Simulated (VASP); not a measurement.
# A point defect in a supercell of CoSn, part 3 of 3

Wanted: what a point defect costs in CoSn and how the lattice relaxes round it. The start is a computed cell from the Materials Project.

VASP 6.6.1, plane waves and PAW; the level of theory is named at each step.

So far. Step 2 (Relaxing the host crystal): The run ended after 4 ionic steps, 0.012 eV below its first step, once forces and stress met EDIFFG = -0.02. Step 3 (The perfect supercell): The host is treated as a metal, as its relaxation found a gap under 0.3 eV or none, and only the neutral defect is run.

## 4. Reference Sn

This step: r2SCAN; plane waves and PAW (Sn) (VASP 6.6.1).

System of this step: Sn. It takes space group I4_1/amd (No. 141, tetragonal). The conventional cell has a = 5.820 Å, b = 5.820 Å, c = 3.178 Å, α = 90.00°, β = 90.00°, γ = 90.00°. Sn has 6 Sn at 3.02 to 3.18 Å nearest.

Sn is not exchanged here; its energy serves the host's formation enthalpy.

INCAR reads:

```
SYSTEM = Sn
PREC = Normal
ENCUT = 300
EDIFF = 1E-05
NELM = 120
ISMEAR = 1
SIGMA = 0.1
LREAL = Auto
ALGO = Normal
METAGGA = R2SCAN
LASPH = .TRUE.
NBANDS = 10
LORBIT = 11
LWAVE = .FALSE.
LCHARG = .FALSE.
KPAR = 4
IBRION = 2
NSW = 25
ISIF = 3
EDIFFG = -0.02
POTIM = 0.4
```

POSCAR reads:

```
Sn
1.0
   -2.9100000000      2.9100000000      1.5888600000
    2.9100000000     -2.9100000000      1.5888600000
    2.9100000000      2.9100000000     -1.5888600000
Sn
2
Direct
    0.0000000000      0.0000000000      0.0000000000
    0.2500000000      0.7500000000      0.5000000000
```

KPOINTS reads:

```
Automatic mesh
0
Gamma
10 10 10
0 0 0
```

Potentials, in the order of the species: Sn (PBE family, release 64).

Command:

```sh
> mpirun -np 4 vasp_std
```

The program printed:

```text
[banner, memory and clock lines left out]
running    4 mpi-ranks, on    1 nodes
 distrk:  each k-point on    1 cores,    4 groups
 distr:  one band on    1 cores,    1 groups

 POSCAR found type information on POSCAR Sn
 POSCAR found :  1 types and       2 ions
|                                                                             |
|               ----> ADVICE to this user running VASP <----                  |
|                                                                             |
|     You have a (more or less) 'small supercell' and for smaller cells       |
|     it is recommended to use the reciprocal-space projection scheme!        |
|     The real-space optimization is not efficient for small cells and it     |
|     is also less accurate ...                                               |
|     Therefore, set LREAL=.FALSE. in the INCAR file.                         |
|                                                                             |

 [... a notice as in an earlier step ...]

 LDA part: xc-table for (None), standard interpolation
 POSCAR, INCAR and KPOINTS ok, starting setup
 FFT: planning ... GRIDC
 FFT: planning ... GRID_SOFT
 FFT: planning ... GRID
 WAVECAR not read
 entering main loop
       N       E                     dE             d eps       ncg     rms          rms(c)
DAV:   1    -0.340850416157E+02   -0.34085E+02   -0.21995E+03  2040   0.395E+02
DAV:   2    -0.493093906675E+02   -0.15224E+02   -0.14728E+02  2990   0.636E+01
DAV:   3    -0.496811874262E+02   -0.37180E+00   -0.37027E+00  2568   0.101E+01
DAV:   4    -0.496824698779E+02   -0.12825E-02   -0.12823E-02  2498   0.725E-01
DAV:   5    -0.496824743801E+02   -0.45022E-05   -0.45023E-05  2448   0.417E-02    0.234E+00
DAV:   6    -0.492409621483E+02    0.44151E+00   -0.14434E-01  2178   0.260E+00    0.160E+00
DAV:   7    -0.492501780758E+02   -0.92159E-02   -0.31620E-02  2408   0.121E+00    0.386E-01
DAV:   8    -0.492493978013E+02    0.78027E-03   -0.94733E-04  2312   0.218E-01    0.701E-02
DAV:   9    -0.492495567949E+02   -0.15899E-03   -0.16935E-04  2316   0.951E-02    0.223E-02
DAV:  10    -0.492495655707E+02   -0.87758E-05   -0.56207E-06  1558   0.169E-02
   1 F= -.49249566E+02 E0= -.49249431E+02  d E =-.492496E+02
 curvature:   0.00 expect dE= 0.000E+00 dE for cont linesearch  0.000E+00
 trial: gam= 0.00000 g(F)=  0.724E-47 g(S)=  0.140E-01 ort = 0.000E+00 (trialstep = 0.100E+01)
 search vector abs. value=  0.140E-01
 bond charge predicted
       N       E                     dE             d eps       ncg     rms          rms(c)
DAV:   1    -0.492583262454E+02   -0.87695E-02   -0.21351E-01  2264   0.230E+00    0.294E-01
DAV:   2    -0.492570272903E+02    0.12990E-02   -0.38329E-03  2312   0.382E-01    0.167E-01
DAV:   3    -0.492558603274E+02    0.11670E-02   -0.20337E-03  2144   0.275E-01    0.236E-02
DAV:   4    -0.492558750025E+02   -0.14675E-04   -0.30574E-05  2422   0.380E-02    0.180E-02
DAV:   5    -0.492558827305E+02   -0.77280E-05   -0.16745E-05  1966   0.271E-02
   2 F= -.49255883E+02 E0= -.49255935E+02  d E =-.631716E-02
[... from here on, the cycles between the ionic steps are left out ...]
   3 F= -.49255950E+02 E0= -.49255988E+02  d E =-.638428E-02
   4 F= -.49256804E+02 E0= -.49256893E+02  d E =-.853864E-03
   5 F= -.49257122E+02 E0= -.49257306E+02  d E =-.117216E-02
   6 F= -.49257556E+02 E0= -.49257701E+02  d E =-.160613E-02
   7 F= -.49257595E+02 E0= -.49257755E+02  d E =-.164493E-02
   8 F= -.49257636E+02 E0= -.49257789E+02  d E =-.168631E-02
   9 F= -.49257639E+02 E0= -.49257793E+02  d E =-.168936E-02
  10 F= -.49257639E+02 E0= -.49257793E+02  d E =-.168868E-02
  11 F= -.49257579E+02 E0= -.49257738E+02  d E =0.599583E-04
 trial-energy change:    0.000060  1 .order    0.000008   -0.000175    0.000191
 step:   0.4009(harm=  0.6396)  dis= 0.00000  next Energy=   -49.257663 (dE=-0.248E-04)
 bond charge predicted
       N       E                     dE             d eps       ncg     rms          rms(c)
DAV:   1    -0.492576792935E+02   -0.10160E-03   -0.18650E-03  2194   0.219E-01    0.275E-02
DAV:   2    -0.492576671683E+02    0.12125E-04   -0.30679E-05  2250   0.349E-02    0.157E-02
DAV:   3    -0.492576541812E+02    0.12987E-04   -0.17720E-05  1868   0.259E-02    0.216E-03
DAV:   4    -0.492576539708E+02    0.21039E-06   -0.27109E-07  1038   0.370E-03
  12 F= -.49257654E+02 E0= -.49257810E+02  d E =-.154397E-04
 curvature:  -0.29 expect dE=-0.514E-05 dE for cont linesearch -0.156E-05
 trial: gam= 0.00000 g(F)=  0.177E-44 g(S)=  0.180E-04 ort =-0.269E-04 (trialstep = 0.115E+01)
 search vector abs. value=  0.180E-04
 reached required accuracy - stopping structural energy minimisation
```

Run time: 90 s. Hardware: 4 MPI ranks of Intel Xeon Platinum 8259CL at 2.50GHz (Skylake/Cascade Lake), shared host; peak memory 0.57 GiB; 5.9 min of CPU time.

OUTCAR, selected parts (step 4):

```text
  LATTYP: Found a body centered tetragonal cell.
 ALAT       =     5.8200000000
 C/A-ratio  =     0.5460000000

 Subroutine GETGRP returns: Found 16 space group operations
 (whereof  8 operations were pure point group operations)

The static configuration has the point symmetry D_2d.
 The point group associated with its full space group is D_4h.

 Found    102 irreducible k-points:

   k-points           NKPTS =    102   k-points in BZ     NKDIM =    102   number of bands    NBANDS=     10

   dimension x,y,z NGX =    20 NGY =   20 NGZ =   20
   dimension x,y,z NGXF=    40 NGYF=   40 NGZF=   40

   ENCUT  =  300.0 eV  22.05 Ry    4.70 a.u.   6.23  6.23  6.23*2*pi/ulx,y,z

   NELECT =       8.0000    total number of electrons

 E-fermi :   5.0972

 k-point     1 :       0.0000    0.0000    0.0000
  band No.  band energies     occupation
      1      -6.5074      2.00000
      2       1.1711      2.00000
      3       2.8791      2.00000
      4       2.8791      2.00000
      5       8.3806      0.00000
      6      11.3968      0.00000
      7      11.3968      0.00000
      8      12.5048      0.00000
      9      12.6176      0.00000
    ...

 k-point     2 :       0.1000    0.0000   -0.0000
  band No.  band energies     occupation
      1      -6.2956      2.00000
      2       0.9149      2.00000
      3       2.9140      2.00000
      4       3.5392      2.00000
      5       8.7168      0.00000
      6      10.4355      0.00000
      7      10.9168      0.00000
      8      11.2332      0.00000
      9      11.4210      0.00000
    ...

  Total       -0.0021305     -0.0021305      0.0303699      0.0000000      0.0000000      0.0000000
  in kB       -0.0620003     -0.0620003      0.8838231      0.0000000      0.0000000      0.0000000
  external PRESSURE =       0.2532742 kB  Pullay stress =       0.0000000 kB

  energy-cutoff  :      300.00
  volume of cell :       55.05
      direct lattice vectors                 reciprocal lattice vectors
    -2.952843876  2.952843876  1.578513459     0.000000000  0.169328289  0.316753713
     2.952843876 -2.952843876  1.578513459     0.169328289  0.000000000  0.316753713
     2.952843876  2.952843876 -1.578513459     0.169328289  0.169328289  0.000000000

 POSITION                                       TOTAL-FORCE (eV/Angst)
 -----------------------------------------------------------------------------------
      0.00000      0.00000      0.00000        -0.000000      0.000000     -0.000000
      2.95284      0.00000      0.78926         0.000000     -0.000000      0.000000
 -----------------------------------------------------------------------------------
    total drift:                                0.000000      0.000000      0.000000

  FREE ENERGIE OF THE ION-ELECTRON SYSTEM (eV)
  ---------------------------------------------------
  free  energy   TOTEN  =       -49.2576539708 eV

  energy  without entropy=      -49.2581230973  energy(sigma->0) =      -49.25781035

 total charge
# of ion       s       p       d       tot
------------------------------------------
    1        1.429   1.475   0.109   3.012
    2        1.429   1.475   0.109   3.012
--------------------------------------------------
tot          2.858   2.949   0.217   6.024

[... 1 part as in an earlier step ...]

[... 7 further parts left out ...]
```

CONTCAR:

```
Sn
   1.00000000000000
    -2.9528438761512965    2.9528438761512965    1.5785134592531398
     2.9528438761512965   -2.9528438761512965    1.5785134592531398
     2.9528438761512965    2.9528438761512965   -1.5785134592531398
  Sn
     2
Direct
     0.0000000000000000    0.0000000000000000    0.0000000000000000
     0.2500000000000000    0.7500000000000000    0.5000000000000000
```

The run keeps the 16 symmetry operations of its start, so it cannot find a distortion of lower symmetry.

Step by step:

| step | energy less that of the first step (eV) | largest force (eV/Å) | pressure (GPa) | volume (Å³) |
| --- | --- | --- | --- | --- |
| 1 | 0.0000 | 0.0000 | 1.40 | 53.82 |
| 2 | -0.0063 | 0.0000 | -0.25 | 55.29 |
| 3 | -0.0064 | 0.0000 | -0.11 | 55.16 |
| 4 | -0.0072 | 0.0000 | -0.12 | 55.14 |
| 5 | -0.0076 | 0.0000 | -0.05 | 55.10 |
| 6 | -0.0080 | 0.0000 | -0.11 | 55.12 |
| 7 | -0.0080 | 0.0000 | -0.10 | 55.11 |
| 8 | -0.0081 | 0.0000 | -0.11 | 55.12 |
| 9 | -0.0081 | 0.0000 | -0.14 | 55.12 |
| 10 | -0.0081 | 0.0000 | -0.14 | 55.12 |
| 11 | -0.0080 | 0.0000 | 0.15 | 54.91 |
| 12 | -0.0081 | 0.0000 | 0.03 | 55.05 |

| conventional cell, symmetrised | before | after | change |
| --- | --- | --- | --- |
| a (Å) | 5.820 | 5.906 | +1.5 % |
| b (Å) | 5.820 | 5.906 | +1.5 % |
| c (Å) | 3.178 | 3.157 | -0.7 % |
| volume (Å³/atom) | 26.91 | 27.53 | +2.3 % |

The relaxed structure:

```xyz
2
Lattice="-2.9528 2.9528 1.5785 2.9528 -2.9528 1.5785 2.9528 2.9528 -1.5785" Properties=species:S:1:pos:R:3 pbc="T T T"
Sn    0.0000    0.0000    0.0000
Sn    2.9528    0.0000    0.7893
```

This step gave:

* electronic cycles: 49
* electrons: 8
* free energy (TOTEN): -49.26 eV
* energy at zero smearing: -49.26 eV
* Fermi energy: 5.097 eV

The run ended after 12 ionic steps, 0.008 eV below its first step, once forces and stress met EDIFFG = -0.02.

Energy at zero smearing: -49.25781 eV.

## 5. Relaxing the defect

This step: r2SCAN, spin-polarised from a ferromagnetic start; plane waves and PAW (Sn, Co) (VASP 6.6.1).

System of this step: Co11Sn12. The cell holds 23 atoms: 12 Sn and 11 Co. Its edges and angles: a = 10.020 Å, b = 10.020 Å, c = 6.741 Å, α = 105.4°, β = 105.4°, γ = 130.0°. It derives from CoSn. Nearest the centre at fractional (0.000, 0.250, 0.250): Sn9 at 2.60 Å, Sn7 at 2.60 Å, Sn10 at 2.60 Å, Sn8 at 2.60 Å, Co22 at 2.62 Å, Co16 at 2.62 Å, Co18 at 2.62 Å, Co23 at 2.62 Å.

The host is treated as a metal, since its gap is under 0.3 eV or closed. The run keeps 4 symmetry operations, which cuts the number of k-points but bars distortions that break them. The atoms relax at the host's fixed cell.

INCAR reads:

```
SYSTEM = Co11Sn12
PREC = Normal
ENCUT = 300
EDIFF = 1E-05
NELM = 120
ISMEAR = 1
SIGMA = 0.2
LREAL = Auto
ALGO = Normal
METAGGA = R2SCAN
LASPH = .TRUE.
NBANDS = 121
ISPIN = 2
MAGMOM = 0 0 0 0 0 0 0 0 0 0 0 0 2 2 2 2 2 2 2 2 2 2 2
LMAXMIX = 4
LORBIT = 11
LWAVE = .FALSE.
LCHARG = .TRUE.
KPAR = 4
IBRION = 2
NSW = 50
ISIF = 2
EDIFFG = -0.03
POTIM = 0.4
MAXMIX = 40
ISYM = 2
```

POSCAR reads:

```
Co11Sn12
1.0
   -7.8628610376      4.5396249366      4.2378212794
    7.8628610376     -4.5396249366      4.2378212794
    2.6209536792      4.5396249366     -4.2378212794
Sn Co
12 11
Direct
    0.0000000000      0.0000000000      0.0000000000
    0.5000000000      0.5000000000      0.0000000000
    0.5000000000      0.0000000000      0.5000000000
    0.0000000000      0.5000000000      0.5000000000
    0.5833333300      0.4166666700      0.5000000000
    0.0833333300      0.9166666700      0.5000000000
    0.0833333300      0.4166666700      0.0000000000
    0.5833333300      0.9166666700      0.0000000000
    0.4166666700      0.5833333300      0.5000000000
    0.9166666700      0.0833333300      0.5000000000
    0.9166666700      0.5833333300      0.0000000000
    0.4166666700      0.0833333300      0.0000000000
    0.5000000000      0.7500000000      0.2500000000
    0.5000000000      0.2500000000      0.7500000000
    0.0000000000      0.7500000000      0.7500000000
    0.2500000000      0.2500000000      0.5000000000
    0.7500000000      0.7500000000      0.5000000000
    0.7500000000      0.2500000000      0.0000000000
    0.2500000000      0.7500000000      0.0000000000
    0.2500000000      0.0000000000      0.2500000000
    0.7500000000      0.5000000000      0.2500000000
    0.7500000000      0.0000000000      0.7500000000
    0.2500000000      0.5000000000      0.7500000000
```

KPOINTS reads:

```
Automatic mesh
0
Gamma
4 4 4
0 0 0
```

PAW data sets: Sn and Co (PBE family, release 64).

Command:

```sh
> mpirun -np 4 vasp_std
```

The program printed:

```text
[banner, memory and clock lines left out]
running    4 mpi-ranks, on    1 nodes
[...]
[... a notice as in an earlier step ...]

 LDA part: xc-table for (None), standard interpolation
 POSCAR, INCAR and KPOINTS ok, starting setup
[...]
entering main loop
       N       E                     dE             d eps       ncg     rms          rms(c)
DAV:   1     0.493608458029E+03    0.49361E+03   -0.41360E+04 11616   0.820E+02
DAV:   2    -0.389485973891E+03   -0.88309E+03   -0.81798E+03 11684   0.239E+02
DAV:   3    -0.464519074112E+03   -0.75033E+02   -0.68541E+02 13222   0.842E+01
DAV:   4    -0.466637258518E+03   -0.21182E+01   -0.20943E+01 13168   0.148E+01
[...]
DAV:  67    -0.441033545754E+03   -0.64048E-04   -0.31379E-05  9367   0.216E-02    0.266E-01
DAV:  68    -0.441033361288E+03    0.18447E-03   -0.64740E-05 11567   0.761E-02    0.274E-01
DAV:  69    -0.441033175529E+03    0.18576E-03   -0.10305E-04 14866   0.734E-02    0.272E-01
 hard stop encountered!  aborting job ...
|                                                                             |
|           W    W    AA    RRRRR   N    N  II  N    N   GGGG   !!!           |
|           W    W   A  A   R    R  NN   N  II  NN   N  G    G  !!!           |
|           W    W  A    A  R    R  N N  N  II  N N  N  G       !!!           |
|           W WW W  AAAAAA  RRRRR   N  N N  II  N  N N  G  GGG   !            |
|           WW  WW  A    A  R   R   N   NN  II  N   NN  G    G                |
|           W    W  A    A  R    R  N    N  II  N    N   GGGG   !!!           |
|                                                                             |
|     The electronic self-consistency was not achieved in the given           |
|     number of steps (NELM). The forces and other quantities evaluated       |
|     might not be reliable so examine the results carefully. If you find     |
|     spurious results, we suggest increasing NELM, if you were close to      |
|     convergence or switching to a different ALGO or adjusting the           |
|     density mixing parameters otherwise.                                    |
|                                                                             |

 soft stop encountered!  aborting job ...
```

It took 51 min on 4 MPI ranks.

The run was stopped at its time limit, so it gives no result of its own.

## 6. What came out

```
result : none
```

The session ends without its result: «relax the defect» met its time limit.

[Lines on the potential files, build, host, timing and source positions are cut from VASP's logs without a mark.]

[Logs are printed without paths, hosts, clocks, repeated set-up lines and the standing remarks that a program may print on its own settings, such as how far it seeks lower states.]

[Hosts, paths, dates, database ids (printed as entryN), source tags and the programs' standing remarks are cut or masked in the printed files.]

[In band tables of VASP the shares of atoms and orbitals are scaled to a sum of 1 inside the atoms' spheres.]

[Runs that stopped without an error message from VASP are left out.]
